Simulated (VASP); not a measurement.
# AlRh (Pm-3m) in VASP: a series of runs, part 2 of 2

VASP 6.6.1.

## 4. Single point, r2SCAN

File POSCAR:

```
AlRh
1.0
    2.9773220000      0.0000000000      0.0000000000
    0.0000000000      2.9773220000      0.0000000000
    0.0000000000      0.0000000000      2.9773220000
Al Rh
1 1
Direct
    0.0000000000      0.0000000000      0.0000000000
    0.5000000000      0.5000000000      0.5000000000
```

File INCAR.step1:

```
SYSTEM = AlRh
PREC = Accurate
ENCUT = 550
ISMEAR = 0
SIGMA = 0.05
LREAL = .False.
LASPH = .True.
NELM = 120
NBANDS = 16
GGA = PE
ALGO = Normal
EDIFF = 1E-5
LWAVE = .True.
LCHARG = .False.
GGA_COMPAT = .False.
```

File INCAR.step2:

```
SYSTEM = AlRh
PREC = Accurate
ENCUT = 550
EDIFF = 1E-6
ISMEAR = 0
SIGMA = 0.05
LREAL = .False.
LASPH = .True.
NELM = 120
ALGO = Normal
ISIF = 2
LWAVE = .False.
LCHARG = .True.
METAGGA = R2SCAN
LMIXTAU = .True.
LELF = .True.
LVHAR = .True.
NBANDS = 16
ISTART = 1
GGA_COMPAT = .False.
```

File KPOINTS:

```
Automatic mesh
0
Gamma
  5 5 5
  0 0 0
```

Potentials or basis: VASP PAW PBE potentials, release 64 (Al, Rh_pv).

The run is started by

```
> cat potpaw_PBE.64/Al/POTCAR potpaw_PBE.64/Rh_pv/POTCAR > POTCAR
> cp INCAR.step1 INCAR
> mpirun -np 1 vasp_std > vasp.out
> cp INCAR.step2 INCAR
> mpirun -np 1 vasp_std > vasp.out
```

OUTCAR:

```text
SYSTEM = AlRh
   PREC = Accurate
   ENCUT = 550
   EDIFF = 1E-6
   ISMEAR = 0
   LREAL = .False.
   LASPH = .True.
   NELM = 120
   ISIF = 2
   METAGGA = R2SCAN
   ISTART = 1

 ion  position               nearest neighbor table
   1  0.000  0.000  0.000-   2 2.58   2 2.58   2 2.58   2 2.58   2 2.58   2 2.58   2 2.58   2 2.58

   2  0.500  0.500  0.500-   1 2.58   1 2.58   1 2.58   1 2.58   1 2.58   1 2.58   1 2.58   1 2.58

  LATTYP: Found a simple cubic cell.
 ALAT       =     2.9773220000

  Lattice vectors:

 A1 = (   2.9773220000,   0.0000000000,   0.0000000000)
 A2 = (   0.0000000000,   2.9773220000,   0.0000000000)
 A3 = (   0.0000000000,   0.0000000000,   2.9773220000)

Analysis of symmetry for initial positions (statically):
=====================================================================
 Subroutine PRICEL returns:
 Original cell was already a primitive cell.

 Routine SETGRP: Setting up the symmetry group for a
 simple cubic supercell.

 Subroutine GETGRP returns: Found 48 space group operations
 (whereof 48 operations were pure point group operations)
 out of a pool of 48 trial point group operations.

The static configuration has the point symmetry O_h .

Analysis of symmetry for dynamics (positions and initial velocities):
=====================================================================
 Subroutine PRICEL returns:
 Original cell was already a primitive cell.

 Routine SETGRP: Setting up the symmetry group for a
 simple cubic supercell.

 Subroutine GETGRP returns: Found 48 space group operations
 (whereof 48 operations were pure point group operations)
 out of a pool of 48 trial point group operations.

The dynamic configuration has the point symmetry O_h .

 Subroutine INISYM returns: Found 48 space group operations
 (whereof 48 operations are pure point group operations),
 and found     1 'primitive' translations

----------------------------------------------------------------------------------------

[... 98 lines left out ...]
  volume/ion in A,a.u.               =      13.20        89.05
  Fermi-wavevector in a.u.,A,eV,Ry     =   1.441031  2.723153 28.253438  2.076569
  Thomas-Fermi vector in A             =   2.559708
   LORBIT       =      0    0 simple, 1 ext, 2 COOP (PROOUT), +10 PAW based schemes
   METAGGA = R2SCAN    functional components
   LHFCALC =     F    Hartree Fock is set to
   AEXX    =    0.0000 exact exchange contribution
   IVDW    =     0    specifies the selected vdW correction
   LEPSILON=     F    determine dielectric tensor
   LRPA    =     F    only Hartree local field effects (RPA)
 non-spin polarized calculation
 Gauss-broadening in eV      SIGMA  =   0.05
  energy-cutoff  :      550.00
  volume of cell :       26.39
 maximum number of plane-waves:       792
 NGX is ok and might be reduce to    24
   NGX = 11   NGY = 11   NGZ = 11

 number of electron      17.9999996 magnetization

 Free energy of the ion-electron system (eV)
  ---------------------------------------------------
  ext. energy  EPLUGINS =         0.00000000
  ---------------------------------------------------
  free energy    TOTEN  =       -33.23998532 eV

  energy without entropy =      -33.23681154  energy(sigma->0) =      -33.23839843

 E-fermi :  11.7180     XC(G=0): -13.6870

 val. band max:       11.7070714049   @ k =   0.4000   0.4000   0.0000
 cond. band min:      11.7707985960   @ k =   0.4000   0.4000   0.4000
 fundamental gap:      0.0637271912
 Fermi energy:        11.7180130921

 k-point     1 :       0.0000    0.0000    0.0000
  band No.  band energies     occupation
      1     -36.6049      2.00000
      2     -36.6049      2.00000
      3     -36.6049      2.00000
      4       0.1706      2.00000
      5       6.4161      2.00000
      6       6.4161      2.00000
[... 167 lines left out ...]
      3     -36.7201      2.00000
      4       5.0513      2.00000
      5       5.6896      2.00000
      6       5.6896      2.00000
[... 8 lines left out ...]
     15      19.9080      0.00000
     16      25.0145      0.00000

------------------------ aborting loop because EDIFF is reached ----------------------------------------

  FORCE on cell =-STRESS in cart. coord.  units (eV):
  Direction    XX          YY          ZZ          XY          YZ          ZX
  --------------------------------------------------------------------------------------
  -------------------------------------------------------------------------------------
  Total        0.0161547      0.0161547      0.0161547     -0.0000000      0.0000000      0.0000000
  in kB        0.9806930      0.9806930      0.9806930     -0.0000000      0.0000000      0.0000000
  external PRESSURE =       0.9806930 kB  Pullay stress =       0.0000000 kB

 VOLUME and BASIS-vectors are now :
 -----------------------------------------------------------------------------
  energy-cutoff  :      550.00
  volume of cell :       26.39
      direct lattice vectors                 reciprocal lattice vectors
     2.977322000  0.000000000  0.000000000     0.335872304  0.000000000  0.000000000
     0.000000000  2.977322000  0.000000000     0.000000000  0.335872304  0.000000000
     0.000000000  0.000000000  2.977322000     0.000000000  0.000000000  0.335872304

 POSITION                                       TOTAL-FORCE (eV/Angst)
 -----------------------------------------------------------------------------------
      0.00000      0.00000      0.00000         0.000000      0.000000      0.000000
      1.48866      1.48866      1.48866         0.000000      0.000000      0.000000
 -----------------------------------------------------------------------------------
    total drift:                                0.000000     -0.000000     -0.000000

  FREE ENERGIE OF THE ION-ELECTRON SYSTEM (eV)
  ---------------------------------------------------
  free  energy   TOTEN  =       -33.2399853195 eV

  energy  without entropy=      -33.2368115373  energy(sigma->0) =      -33.23839843
```

OSZICAR.step1:

```text
N       E                     dE             d eps       ncg     rms          rms(c)
DAV:   1     0.145820501353E+03    0.14582E+03   -0.10657E+04   320   0.118E+03
DAV:   2    -0.111915887930E+02   -0.15701E+03   -0.15072E+03   384   0.337E+02
DAV:   3    -0.136921705002E+02   -0.25006E+01   -0.24968E+01   376   0.447E+01
DAV:   4    -0.137104770623E+02   -0.18307E-01   -0.18306E-01   416   0.404E+00
DAV:   5    -0.137107973155E+02   -0.32025E-03   -0.32025E-03   368   0.520E-01    0.101E+01
DAV:   6    -0.133074250566E+02    0.40337E+00   -0.21082E+00   336   0.170E+01    0.270E+00
DAV:   7    -0.131854891816E+02    0.12194E+00   -0.27790E-01   344   0.634E+00    0.217E+00
DAV:   8    -0.131695610498E+02    0.15928E-01   -0.15589E-02   384   0.829E-01    0.302E-01
DAV:   9    -0.131691091746E+02    0.45188E-03   -0.10052E-03   400   0.343E-01    0.110E-01
DAV:  10    -0.131690962900E+02    0.12885E-04   -0.40395E-05   392   0.705E-02    0.183E-02
DAV:  11    -0.131690960803E+02    0.20963E-06   -0.84356E-07   184   0.103E-02
   1 F= -.13169096E+02 E0= -.13167821E+02  d E =-.255051E-02
```

Wall time 38 s (1 thread of AMD EPYC 7R43 (Zen 3), shared host); peak memory 0.11 GiB.

What came out:

- Free energy: -33.2400 eV
- Pressure: 0.1 GPa
- Band gap on the k mesh: zero (bands 9 and 10 overlap by 0.06 eV)

Caveat: the k points lie up to 0.42 Å⁻¹ apart; the PAW data sets were made with another functional, which shifts forces and pressure a little.

## 5. Single point, r2SCAN

POSCAR is that of step 4.

File INCAR.step1:

```
  PREC = Accurate
  ENCUT = 550
  ISMEAR = 0
  SIGMA = 0.05
  LREAL = False
  LASPH = True
  NELM = 120
  NBANDS = 16
  GGA = PE
  ALGO = Normal
  EDIFF = 1E-5
  LWAVE = True
  LCHARG = False
  GGA_COMPAT = False
```

File INCAR.step2:

```
  PREC = Accurate
  ENCUT = 550
  EDIFF = 1E-6
  ISMEAR = 0
  SIGMA = 0.05
  LREAL = False
  LASPH = True
  NELM = 120
  ALGO = Normal
  ISIF = 2
  LWAVE = False
  LCHARG = True
  METAGGA = R2SCAN
  LMIXTAU = True
  LELF = True
  LVHAR = True
  NBANDS = 16
  ISTART = 1
  GGA_COMPAT = False
```

File KPOINTS:

```
regular mesh
0
Gamma
  6 6 6
```

Potentials or basis: VASP PAW PBE potentials, release 64 (Al, Rh_pv).

The run is started by

```
> cat potpaw_PBE.64/Al/POTCAR potpaw_PBE.64/Rh_pv/POTCAR > POTCAR
> cp INCAR.step1 INCAR
> mpirun -np 1 vasp_std > vasp.out
> cp INCAR.step2 INCAR
> mpirun -np 1 vasp_std > vasp.out
```

OUTCAR:

```text
PREC = Accurate
   ENCUT = 550
   EDIFF = 1E-6
   ISMEAR = 0
   LREAL = False
   LASPH = True
   NELM = 120
   ISIF = 2
   METAGGA = R2SCAN
   ISTART = 1

 ion  position               nearest neighbor table
   1  0.000  0.000  0.000-   2 2.58   2 2.58   2 2.58   2 2.58   2 2.58   2 2.58   2 2.58   2 2.58

   2  0.500  0.500  0.500-   1 2.58   1 2.58   1 2.58   1 2.58   1 2.58   1 2.58   1 2.58   1 2.58

  LATTYP: Found a simple cubic cell.
 ALAT       =     2.9773220000

  Lattice vectors:

 A1 = (   2.9773220000,   0.0000000000,   0.0000000000)
 A2 = (   0.0000000000,   2.9773220000,   0.0000000000)
 A3 = (   0.0000000000,   0.0000000000,   2.9773220000)

Analysis of symmetry for initial positions (statically):
=====================================================================
 Subroutine PRICEL returns:
 Original cell was already a primitive cell.

 Routine SETGRP: Setting up the symmetry group for a
 simple cubic supercell.

 Subroutine GETGRP returns: Found 48 space group operations
 (whereof 48 operations were pure point group operations)
 out of a pool of 48 trial point group operations.

The static configuration has the point symmetry O_h .

Analysis of symmetry for dynamics (positions and initial velocities):
=====================================================================
 Subroutine PRICEL returns:
 Original cell was already a primitive cell.

 Routine SETGRP: Setting up the symmetry group for a
 simple cubic supercell.

 Subroutine GETGRP returns: Found 48 space group operations
 (whereof 48 operations were pure point group operations)
 out of a pool of 48 trial point group operations.

The dynamic configuration has the point symmetry O_h .

 Subroutine INISYM returns: Found 48 space group operations
 (whereof 48 operations are pure point group operations),
 and found     1 'primitive' translations

----------------------------------------------------------------------------------------

[... 106 lines left out ...]
     AMIX     =   0.40;   BMIX     =  1.00
     AMIX_MAG =   1.60;   BMIX_MAG =  1.00
  volume/ion in A,a.u.               =      13.20        89.05
  Fermi-wavevector in a.u.,A,eV,Ry     =   1.441031  2.723153 28.253438  2.076569
  Thomas-Fermi vector in A             =   2.559708
   LORBIT       =      0    0 simple, 1 ext, 2 COOP (PROOUT), +10 PAW based schemes
   METAGGA = R2SCAN    functional components
   LHFCALC =     F    Hartree Fock is set to
   AEXX    =    0.0000 exact exchange contribution
   IVDW    =     0    specifies the selected vdW correction
   LEPSILON=     F    determine dielectric tensor
   LRPA    =     F    only Hartree local field effects (RPA)
 non-spin polarized calculation
 Gauss-broadening in eV      SIGMA  =   0.05
  energy-cutoff  :      550.00
  volume of cell :       26.39
 maximum number of plane-waves:       804
 NGX is ok and might be reduce to    24
   NGX = 11   NGY = 11   NGZ = 11

 number of electron      17.9999996 magnetization

 Free energy of the ion-electron system (eV)
  ---------------------------------------------------
  ext. energy  EPLUGINS =         0.00000000
  ---------------------------------------------------
  free energy    TOTEN  =       -33.21853382 eV

  energy without entropy =      -33.21755231  energy(sigma->0) =      -33.21804306

 E-fermi :  11.6417     XC(G=0): -13.6886

 val. band max:       11.6075247099   @ k =   0.5000   0.3333   0.0000
 cond. band min:      11.9024241906   @ k =   0.5000   0.1667   0.0000
 fundamental gap:      0.2948994806
 Fermi energy:        11.6417282274

 k-point     1 :       0.0000    0.0000    0.0000
  band No.  band energies     occupation
      1     -36.6319      2.00000
      2     -36.6319      2.00000
      3     -36.6319      2.00000
      4       0.1719      2.00000
      5       6.4022      2.00000
      6       6.4022      2.00000
[... 357 lines left out ...]
      3     -36.7587      2.00000
      4       5.3251      2.00000
      5       5.3251      2.00000
      6       5.3251      2.00000
[... 8 lines left out ...]
     15      18.6166      0.00000
     16      22.4306      0.00000

------------------------ aborting loop because EDIFF is reached ----------------------------------------

  FORCE on cell =-STRESS in cart. coord.  units (eV):
  Direction    XX          YY          ZZ          XY          YZ          ZX
  --------------------------------------------------------------------------------------
  -------------------------------------------------------------------------------------
  Total        0.0605806      0.0605806      0.0605806      0.0000000      0.0000000     -0.0000000
  in kB        3.6776183      3.6776183      3.6776183      0.0000000      0.0000000     -0.0000000
  external PRESSURE =       3.6776183 kB  Pullay stress =       0.0000000 kB

 VOLUME and BASIS-vectors are now :
 -----------------------------------------------------------------------------
  energy-cutoff  :      550.00
  volume of cell :       26.39
      direct lattice vectors                 reciprocal lattice vectors
     2.977322000  0.000000000  0.000000000     0.335872304  0.000000000  0.000000000
     0.000000000  2.977322000  0.000000000     0.000000000  0.335872304  0.000000000
     0.000000000  0.000000000  2.977322000     0.000000000  0.000000000  0.335872304

 POSITION                                       TOTAL-FORCE (eV/Angst)
 -----------------------------------------------------------------------------------
      0.00000      0.00000      0.00000         0.000000      0.000000      0.000000
      1.48866      1.48866      1.48866         0.000000      0.000000      0.000000
 -----------------------------------------------------------------------------------
    total drift:                                0.000000     -0.000000     -0.000000

  FREE ENERGIE OF THE ION-ELECTRON SYSTEM (eV)
  ---------------------------------------------------
  free  energy   TOTEN  =       -33.2185338180 eV

  energy  without entropy=      -33.2175523108  energy(sigma->0) =      -33.21804306
```

OUTCAR.step1:

```text
PREC = Accurate
   ENCUT = 550
   ISMEAR = 0
   LREAL = False
   LASPH = True
[... 596 lines left out ...]
      0.00000      0.00000      0.00000         0.000000      0.000000      0.000000
      1.48866      1.48866      1.48866         0.000000      0.000000      0.000000
 -----------------------------------------------------------------------------------
    total drift:                                0.000000     -0.000000     -0.000000

  FREE ENERGIE OF THE ION-ELECTRON SYSTEM (eV)
  ---------------------------------------------------
  free  energy   TOTEN  =       -13.1466425154 eV

  energy  without entropy=      -13.1456610083  energy(sigma->0) =      -13.14615176
```

OSZICAR.step1:

```text
N       E                     dE             d eps       ncg     rms          rms(c)
DAV:   1     0.138175887136E+03    0.13818E+03   -0.10794E+04   648   0.118E+03
DAV:   2    -0.112296881694E+02   -0.14941E+03   -0.14337E+03   744   0.326E+02
DAV:   3    -0.136237152749E+02   -0.23940E+01   -0.23910E+01   784   0.440E+01
DAV:   4    -0.136418656933E+02   -0.18150E-01   -0.18150E-01   792   0.400E+00
DAV:   5    -0.136421917494E+02   -0.32606E-03   -0.32606E-03   768   0.523E-01    0.102E+01
DAV:   6    -0.132430301046E+02    0.39916E+00   -0.18283E+00   640   0.160E+01    0.245E+00
DAV:   7    -0.131628730967E+02    0.80157E-01   -0.17712E-01   648   0.525E+00    0.209E+00
DAV:   8    -0.131468526372E+02    0.16020E-01   -0.15398E-02   720   0.948E-01    0.215E-01
DAV:   9    -0.131466541373E+02    0.19850E-03   -0.40459E-04   824   0.185E-01    0.108E-01
DAV:  10    -0.131466430723E+02    0.11065E-04   -0.30037E-05   752   0.630E-02    0.944E-03
DAV:  11    -0.131466425154E+02    0.55685E-06   -0.50507E-07   352   0.812E-03
   1 F= -.13146643E+02 E0= -.13146152E+02  d E =-.981507E-03
```

Run time: 44 s. Hardware: 1 thread of AMD EPYC 7R43 (Zen 3), shared host; peak memory 0.11 GiB.

What came out:

| Quantity | Value |
| --- | --- |
| Free energy | -33.2185 eV |
| Pressure | 0.4 GPa |
| Band gap on the k mesh | zero (bands 9 and 10 overlap by 2.85 eV) |

Caveat: the PAW data sets were made with another functional, which shifts forces and pressure a little.

## 6. Single point, r2SCAN

POSCAR is that of step 5.

File INCAR.step1:

```
SYSTEM = AlRh
ALGO = Normal
EDIFF = 1E-5
ENCUT = 550
GGA = PE
GGA_COMPAT = .FALSE.
ISMEAR = 0
LASPH = .TRUE.
LCHARG = .FALSE.
LREAL = .FALSE.
LWAVE = .TRUE.
NBANDS = 16
NELM = 120
PREC = Accurate
SIGMA = 0.05
```

File INCAR.step2:

```
SYSTEM = AlRh
ALGO = Normal
EDIFF = 1E-6
ENCUT = 550
GGA_COMPAT = .FALSE.
ISIF = 2
ISMEAR = 0
ISTART = 1
LASPH = .TRUE.
LCHARG = .FALSE.
LMIXTAU = .TRUE.
LREAL = .FALSE.
LWAVE = .FALSE.
METAGGA = R2SCAN
NBANDS = 16
NELM = 120
PREC = Accurate
SIGMA = 0.05
```

File KPOINTS:

```
k-points
0
G
  7 7 7
  0 0 0
```

Potentials or basis: VASP PAW PBE potentials, release 64 (Al, Rh_pv).

The run is started by

```
> cat potpaw_PBE.64/Al/POTCAR potpaw_PBE.64/Rh_pv/POTCAR > POTCAR
> cp INCAR.step1 INCAR
> mpirun -np 1 vasp_std > vasp.out
> cp INCAR.step2 INCAR
> mpirun -np 1 vasp_std > vasp.out
```

Run time: 72 s. Hardware: 1 thread of AMD EPYC 7R43 (Zen 3), shared host; peak memory 0.11 GiB.

It converged, with:

```yaml
Free_energy: -33.2202 eV
Pressure: -0.1 GPa
Band_gap_on_the_k_mesh: zero (bands 9 and 10 overlap by 1.39 eV)
```

Levels at points of the mesh, in eV from the Fermi level:
```csv
k point,band 7,band 8,band 9,band 10,band 11,band 12
"(0.00, 0.00, 0.00)",-1.72,-1.72,-1.72,5.57,5.57,5.57
```

Caveat: the PAW data sets were made with another functional, which shifts forces and pressure a little.

## 7. Overview

| k mesh | gap on the mesh (eV) | pressure (GPa) |
| --- | --- | --- |
| 3 × 3 × 3 | 2.52 | -2.4 |
| 4 × 4 × 4 | none | 2.8 |
| 5 × 5 × 5 | none | 0.1 |
| 6 × 6 × 6 | none | 0.4 |
| 7 × 7 × 7 | none | -0.1 |

Alike in all rows: task single point; level r2SCAN; potentials or basis VASP PAW PBE potentials, release 64 (Al, Rh_pv); no spin polarisation; cell as given; cutoff (eV) 550; smearing gaussian 0.05 eV.

Caveats: some runs use coarse meshes; the PAW data sets were made with another functional, which shifts forces and pressure a little; an odd mesh through Γ misses points on the zone boundary, where band edges can lie (at least some runs).

Total energies depend on the potentials used, so only differences within one code and one set of settings carry meaning.
